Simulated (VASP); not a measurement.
# FeCo (Wairauite) (Pm-3m) in VASP: single point with PBE+U

Aim: the single point of FeCo (Wairauite) with PBE+U.

All numbers are computed with VASP 6.6.1; they aren't measurements. Logs are shortened: lines on timing, memory, paths and dates and some standing lists are left out, and cuts for length are marked.

## 1. The crystal as given

It takes space group Pm-3m (No. 221, cubic). The conventional cell has a = 2.857 Å, b = 2.857 Å, c = 2.857 Å, α = 90.00°, β = 90.00°, γ = 90.00°. Around Fe (site symmetry m-3m) lie 8 Co at 2.47 Å. Co (site symmetry m-3m) has 8 Fe at 2.47 Å as nearest neighbours.

## 2. Single point, PBE+U, collinear spin, typed start

The input, INCAR:

```
SYSTEM = FeCo
PREC = Accurate
ENCUT = 520
EDIFF = 1E-7
ISMEAR = -1
SIGMA = 0.1
LREAL = .FALSE.
LASPH = .TRUE.
NELM = 150
ALGO = Normal
ISIF = 2
LWAVE = .FALSE.
LCHARG = .FALSE.
ISPIN = 2
MAGMOM = 2.8 2
LORBIT = 11
LMAXMIX = 4
LDAU = .TRUE.
LDAUTYPE = 2
LDAUL = 2 2
LDAUU = 4.05 3.15
LDAUJ = 0 0
LDAUPRINT = 1
GGA = PE
NBANDS = 20
```

The input, KPOINTS:

```
regular mesh
0
G
  13 13 13
  0 0 0
```

The input, POSCAR:

```
FeCo
1.0
    2.8570000000      0.0000000000      0.0000000000
    0.0000000000      2.8570000000      0.0000000000
    0.0000000000      0.0000000000      2.8570000000
Fe Co
1 1
Direct
    0.5000000000      0.5000000000      0.5000000000
    0.0000000000      0.0000000000      0.0000000000
```

Potentials or basis: VASP PAW PBE potentials, release 64 (Fe, Co).

Launch:

```sh
> cat potpaw_PBE.64/Fe/POTCAR potpaw_PBE.64/Co/POTCAR > POTCAR
> mpirun -np 1 vasp_std > vasp.out
```

OUTCAR:

```text
SYSTEM = FeCo
   PREC = Accurate
   ENCUT = 520
   EDIFF = 1E-7
   ISMEAR = -1
   LREAL = .FALSE.
   LASPH = .TRUE.
   NELM = 150
   ISIF = 2
   ISPIN = 2
   LORBIT = 11
   GGA = PE

 ion  position               nearest neighbor table
   1  0.500  0.500  0.500-   2 2.47   2 2.47   2 2.47   2 2.47   2 2.47   2 2.47   2 2.47   2 2.47

   2  0.000  0.000  0.000-   1 2.47   1 2.47   1 2.47   1 2.47   1 2.47   1 2.47   1 2.47   1 2.47

  LATTYP: Found a simple cubic cell.
 ALAT       =     2.8570000000

  Lattice vectors:

 A1 = (   2.8570000000,   0.0000000000,   0.0000000000)
 A2 = (   0.0000000000,   2.8570000000,   0.0000000000)
 A3 = (   0.0000000000,   0.0000000000,   2.8570000000)

Analysis of symmetry for initial positions (statically):
=====================================================================
 Subroutine PRICEL returns:
 Original cell was already a primitive cell.

 Routine SETGRP: Setting up the symmetry group for a
 simple cubic supercell.

 Subroutine GETGRP returns: Found 48 space group operations
 (whereof 48 operations were pure point group operations)
 out of a pool of 48 trial point group operations.

The static configuration has the point symmetry O_h .

Analysis of symmetry for dynamics (positions and initial velocities):
=====================================================================
 Subroutine PRICEL returns:
 Original cell was already a primitive cell.

 Routine SETGRP: Setting up the symmetry group for a
 simple cubic supercell.

 Subroutine GETGRP returns: Found 48 space group operations
 (whereof 48 operations were pure point group operations)
 out of a pool of 48 trial point group operations.

The dynamic configuration has the point symmetry O_h .

Analysis of structural, dynamic, and magnetic symmetry:
=====================================================================
 Subroutine PRICEL returns:
 Original cell was already a primitive cell.

 Routine SETGRP: Setting up the symmetry group for a
 simple cubic supercell.

 Subroutine GETGRP returns: Found 48 space group operations
 (whereof 48 operations were pure point group operations)
 out of a pool of 48 trial point group operations.

The overall configuration has the point symmetry O_h .

 Subroutine INISYM returns: Found 48 space group operations
 (whereof 48 operations are pure point group operations),
 and found     1 'primitive' translations

----------------------------------------------------------------------------------------

                                     Primitive cell

  volume of cell :      23.3201

  direct lattice vectors                    reciprocal lattice vectors
     2.857000000  0.000000000  0.000000000     0.350017501  0.000000000  0.000000000
     0.000000000  2.857000000  0.000000000     0.000000000  0.350017501  0.000000000
     0.000000000  0.000000000  2.857000000     0.000000000  0.000000000  0.350017501

  length of vectors
     2.857000000  2.857000000  2.857000000     0.350017501  0.350017501  0.350017501

  position of ions in fractional coordinates (direct lattice)
     0.500000000  0.500000000  0.500000000
     0.000000000  0.000000000  0.000000000

  ion indices of the primitive-cell ions
   primitive index   ion index
                 1           1
                 2           2

----------------------------------------------------------------------------------------

 KPOINTS: regular mesh

Automatic generation of k-mesh.
 Grid dimensions read from file:
 generate k-points for:   13   13   13

 Generating k-lattice:

  Cartesian coordinates                     Fractional coordinates (reciprocal lattice)
     0.026924423  0.000000000  0.000000000     0.076923077  0.000000000  0.000000000
     0.000000000  0.026924423  0.000000000     0.000000000  0.076923077  0.000000000
     0.000000000  0.000000000  0.026924423     0.000000000  0.000000000  0.076923077

  Length of vectors
     0.026924423  0.026924423  0.026924423

  Shift w.r.t. Gamma in fractional coordinates (k-lattice)
[... 58 lines left out ...]
   ISIF   =      2    stress and relaxation
   ISYM   =      2    0-nonsym 1-usesym 2-fastsym
   POTIM  = 0.5000    time-step for ionic-motion
   TEBEG  =    0.0;   TEEND  =   0.0 temperature during run
   PSTRESS=    0.0 pullay stress
   NELECT =      17.0000    total number of electrons
   NUPDOWN=      -1.0000    fix difference up-down
   EMIN   =  10.00;   EMAX   =-10.00  energy-range for DOS
   EFERMI =   0.00;   METHOD = LEGACY
   ISMEAR =    -1;   SIGMA  =   0.10  broadening in eV -4-tet -1-fermi 0-gaus
   EFERMI_NEDOS =   21; number of points for ismear=-14 and -15
   IALGO  =     38    algorithm
   IMIX   =      4    mixing-type and parameters
     AMIX     =   0.40;   BMIX     =  1.00
     AMIX_MAG =   1.60;   BMIX_MAG =  1.00
  volume/ion in A,a.u.               =      11.66        78.69
  Fermi-wavevector in a.u.,A,eV,Ry     =   1.473378  2.784281 29.536115  2.170843
  Thomas-Fermi vector in A             =   2.588279
   LORBIT       =     11    0 simple, 1 ext, 2 COOP (PROOUT), +10 PAW based schemes
 LDA+U is selected, type is set to LDAUTYPE =  2
   angular momentum for each species LDAUL =     2    2
   U (eV)           for each species LDAUU =   4.0  3.1
   J (eV)           for each species LDAUJ =   0.0  0.0
   GGA     = PE    functional components
   LHFCALC =     F    Hartree Fock is set to
   AEXX    =    0.0000 exact exchange contribution
   IVDW    =     0    specifies the selected vdW correction
   LEPSILON=     F    determine dielectric tensor
   LRPA    =     F    only Hartree local field effects (RPA)
 spin polarized calculation
  energy-cutoff  :      520.00
  volume of cell :       23.32
 maximum number of plane-waves:       647
 NGX is ok and might be reduce to    24
   NGX = 11   NGY = 11   NGZ = 11

atom =   1  type =  1  l = 2

 onsite density matrix

spin component  1

  0.9415 -0.0000 -0.0000  0.0000 -0.0000
 -0.0000  0.9415  0.0000 -0.0000 -0.0000
 -0.0000  0.0000  0.9517  0.0000 -0.0000
  0.0000 -0.0000  0.0000  0.9415  0.0000
 -0.0000 -0.0000 -0.0000  0.0000  0.9517

spin component  2

  0.3428 -0.0000  0.0000  0.0000  0.0000
 -0.0000  0.3428 -0.0000  0.0000  0.0000
  0.0000 -0.0000  0.1640 -0.0000  0.0000
  0.0000  0.0000 -0.0000  0.3428 -0.0000
  0.0000  0.0000  0.0000 -0.0000  0.1640

 occupancies and eigenvectors

  o =  0.1640  v =  0.0000  0.0000  0.0000  0.0000  0.0000  0.0000  0.0000  0.9987  0.0000 -0.0504      0.0000  0.0000  0.0000  0.0000  0.0000  0.0000  0.0000  0.0000  0.0000  0.0000
  o =  0.1640  v =  0.0000  0.0000  0.0000  0.0000  0.0000  0.0000 -0.0000  0.0504 -0.0000  0.9987      0.0000  0.0000  0.0000  0.0000  0.0000  0.0000  0.0000  0.0000  0.0000  0.0000
  o =  0.3428  v =  0.0000  0.0000  0.0000  0.0000  0.0000  0.0000  0.0019  0.0000 -1.0000 -0.0000      0.0000  0.0000  0.0000  0.0000  0.0000  0.0000  0.0000  0.0000  0.0000  0.0000
  o =  0.3428  v =  0.0000  0.0000  0.0000  0.0000  0.0000  1.0000  0.0000  0.0000  0.0000  0.0000      0.0000  0.0000  0.0000  0.0000  0.0000  0.0000  0.0000  0.0000  0.0000  0.0000
  o =  0.3428  v =  0.0000  0.0000  0.0000  0.0000  0.0000  0.0000 -1.0000  0.0000 -0.0019 -0.0000      0.0000  0.0000  0.0000  0.0000  0.0000  0.0000  0.0000  0.0000  0.0000  0.0000
  o =  0.9415  v =  0.0000 -0.9974 -0.0000  0.0723 -0.0000  0.0000  0.0000  0.0000  0.0000  0.0000      0.0000  0.0000  0.0000  0.0000  0.0000  0.0000  0.0000  0.0000  0.0000  0.0000
  o =  0.9415  v =  1.0000  0.0000  0.0000  0.0000  0.0000  0.0000  0.0000  0.0000  0.0000  0.0000      0.0000  0.0000  0.0000  0.0000  0.0000  0.0000  0.0000  0.0000  0.0000  0.0000
  o =  0.9415  v =  0.0000  0.0723 -0.0000  0.9974  0.0000  0.0000  0.0000  0.0000  0.0000  0.0000      0.0000  0.0000  0.0000  0.0000  0.0000  0.0000  0.0000  0.0000  0.0000  0.0000
  o =  0.9517  v =  0.0000  0.0000 -0.0231  0.0000 -0.9997  0.0000  0.0000  0.0000  0.0000  0.0000      0.0000  0.0000  0.0000  0.0000  0.0000  0.0000  0.0000  0.0000  0.0000  0.0000
  o =  0.9517  v =  0.0000 -0.0000  0.9997  0.0000 -0.0231  0.0000  0.0000  0.0000  0.0000  0.0000      0.0000  0.0000  0.0000  0.0000  0.0000  0.0000  0.0000  0.0000  0.0000  0.0000

atom =   2  type =  2  l = 2

 onsite density matrix

spin component  1

  0.9209  0.0000 -0.0000 -0.0000  0.0000
  0.0000  0.9209  0.0000 -0.0000  0.0000
 -0.0000  0.0000  0.9360 -0.0000 -0.0000
 -0.0000 -0.0000 -0.0000  0.9209 -0.0000
  0.0000  0.0000 -0.0000 -0.0000  0.9360

spin component  2

  0.7464 -0.0000  0.0000 -0.0000 -0.0000
 -0.0000  0.7464 -0.0000 -0.0000  0.0000
  0.0000 -0.0000  0.2430  0.0000  0.0000
 -0.0000 -0.0000  0.0000  0.7464  0.0000
 -0.0000  0.0000  0.0000  0.0000  0.2430

 occupancies and eigenvectors

  o =  0.2430  v =  0.0000  0.0000  0.0000  0.0000  0.0000  0.0000 -0.0000 -0.1741  0.0000 -0.9847      0.0000  0.0000  0.0000  0.0000  0.0000  0.0000  0.0000  0.0000  0.0000  0.0000
  o =  0.2430  v =  0.0000  0.0000  0.0000  0.0000  0.0000  0.0000 -0.0000 -0.9847  0.0000  0.1741      0.0000  0.0000  0.0000  0.0000  0.0000  0.0000  0.0000  0.0000  0.0000  0.0000
  o =  0.7464  v =  0.0000  0.0000  0.0000  0.0000  0.0000  0.0000 -0.2667  0.0000  0.9638  0.0000      0.0000  0.0000  0.0000  0.0000  0.0000  0.0000  0.0000  0.0000  0.0000  0.0000
  o =  0.7464  v =  0.0000  0.0000  0.0000  0.0000  0.0000  0.0000 -0.9638  0.0000 -0.2667  0.0000      0.0000  0.0000  0.0000  0.0000  0.0000  0.0000  0.0000  0.0000  0.0000  0.0000
  o =  0.7464  v =  0.0000  0.0000  0.0000  0.0000  0.0000  1.0000  0.0000  0.0000  0.0000  0.0000      0.0000  0.0000  0.0000  0.0000  0.0000  0.0000  0.0000  0.0000  0.0000  0.0000
  o =  0.9209  v =  1.0000  0.0000  0.0000  0.0000  0.0000  0.0000  0.0000  0.0000  0.0000  0.0000      0.0000  0.0000  0.0000  0.0000  0.0000  0.0000  0.0000  0.0000  0.0000  0.0000
  o =  0.9209  v =  0.0000  0.8829  0.0000  0.4695  0.0000  0.0000  0.0000  0.0000  0.0000  0.0000      0.0000  0.0000  0.0000  0.0000  0.0000  0.0000  0.0000  0.0000  0.0000  0.0000
  o =  0.9209  v =  0.0000 -0.4695  0.0000  0.8829  0.0000  0.0000  0.0000  0.0000  0.0000  0.0000      0.0000  0.0000  0.0000  0.0000  0.0000  0.0000  0.0000  0.0000  0.0000  0.0000
  o =  0.9360  v =  0.0000  0.0000 -0.9982  0.0000 -0.0604  0.0000  0.0000  0.0000  0.0000  0.0000      0.0000  0.0000  0.0000  0.0000  0.0000  0.0000  0.0000  0.0000  0.0000  0.0000
  o =  0.9360  v =  0.0000  0.0000  0.0604  0.0000 -0.9982  0.0000  0.0000  0.0000  0.0000  0.0000      0.0000  0.0000  0.0000  0.0000  0.0000  0.0000  0.0000  0.0000  0.0000  0.0000

 number of electron      16.9999996 magnetization       4.9444436

 Free energy of the ion-electron system (eV)
  ---------------------------------------------------
  ext. energy  EPLUGINS =         0.00000000
  ---------------------------------------------------
  free energy    TOTEN  =       -10.44033844 eV

  energy without entropy =      -10.42220431  energy(sigma->0) =      -10.43127138

 E-fermi :   8.1214     XC(G=0): -12.9443

 val. band max:        8.1145813712   @ k =   0.3846   0.3077   0.3077
 cond. band min:       8.1610358856   @ k =   0.4615   0.3846   0.1538
 fundamental gap:      0.0464545143
 Fermi energy:         8.1213618007

 spin component 1

 k-point     1 :       0.0000    0.0000    0.0000
  band No.  band energies     occupation
      1      -0.9417      1.00000
      2       0.9121      1.00000
      3       0.9121      1.00000
      4       2.9758      1.00000
      5       2.9758      1.00000
      6       2.9758      1.00000
[... 1097 lines left out ...]
     19      31.5770      0.00000
     20      34.5374      0.00000

 [... further k-points ...]
[... 5 lines left out ...]
  --------------------------------------------------------------------------------------
  -------------------------------------------------------------------------------------
  Total        0.7624517      0.7624517      0.7624517      0.0000000      0.0000000     -0.0000000
  in kB       52.3832210     52.3832210     52.3832210      0.0000000      0.0000000     -0.0000000
  external PRESSURE =      52.3832210 kB  Pullay stress =       0.0000000 kB

 VOLUME and BASIS-vectors are now :
 -----------------------------------------------------------------------------
  energy-cutoff  :      520.00
  volume of cell :       23.32
      direct lattice vectors                 reciprocal lattice vectors
     2.857000000  0.000000000  0.000000000     0.350017501  0.000000000  0.000000000
     0.000000000  2.857000000  0.000000000     0.000000000  0.350017501  0.000000000
     0.000000000  0.000000000  2.857000000     0.000000000  0.000000000  0.350017501

 POSITION                                       TOTAL-FORCE (eV/Angst)
 -----------------------------------------------------------------------------------
      1.42850      1.42850      1.42850         0.000000      0.000000      0.000000
      0.00000      0.00000      0.00000         0.000000      0.000000      0.000000
 -----------------------------------------------------------------------------------
    total drift:                                0.000000      0.000000     -0.000000

  FREE ENERGIE OF THE ION-ELECTRON SYSTEM (eV)
  ---------------------------------------------------
  free  energy   TOTEN  =       -10.4403384427 eV

  energy  without entropy=      -10.4222043119  energy(sigma->0) =      -10.43127138

 total charge

# of ion       s       p       d       tot
------------------------------------------
    1        0.485   0.544   6.062   7.090
    2        0.478   0.511   7.331   8.321
--------------------------------------------------
tot          0.963   1.055  13.393  15.410

 magnetization (x)

# of ion       s       p       d       tot
------------------------------------------
    1        0.003  -0.071   3.371   3.303
    2       -0.025  -0.100   1.912   1.786
--------------------------------------------------
tot         -0.023  -0.171   5.284   5.089
```

Run time: 1.9 min. Hardware: 1 thread of Intel Xeon 8259CL, shared host; peak memory 0.2 GiB.

What came out:

- Free energy: -10.4403 eV
- Pressure: 5.2 GPa
- Band gap on the k mesh: none (metal or under the smearing width)
- Net moment: 4.94 μB per cell
- Site moments: Fe +3.30; Co +1.79 μB
- Valence electrons inside the program's atomic spheres: Fe 7.09; Co 8.32

Levels at points of the mesh, in eV from the Fermi level:
Spin up:
```csv
k point,band 8,band 9,band 10,band 11,band 12,band 13,band 14,band 15
"(0.00, 0.00, 0.00)",-3.75,-2.35,-2.35,-2.35,8.89,8.89,8.89,12.80
```
Spin down:
```tsv
k point	band 2	band 3	band 4	band 5	band 6	band 7	band 8	band 9	band 10	band 11
(0.00, 0.00, 0.00)	-2.50	-2.50	-1.44	-1.44	-1.44	1.57	1.57	1.57	1.97	1.97
```

Eigenvalues of the final occupation matrices:
```csv
site,spin,trace,eigenvalues
site 1 d,1,4.73,0.94 0.94 0.94 0.95 0.95
site 1 d,2,1.36,0.16 0.16 0.34 0.34 0.34
site 2 d,1,4.63,0.92 0.92 0.92 0.94 0.94
site 2 d,2,2.73,0.24 0.24 0.75 0.75 0.75
```

Caveat: the U is typed as a test and isn't derived for this compound. The state reached can hang on the start; a lower one may exist.
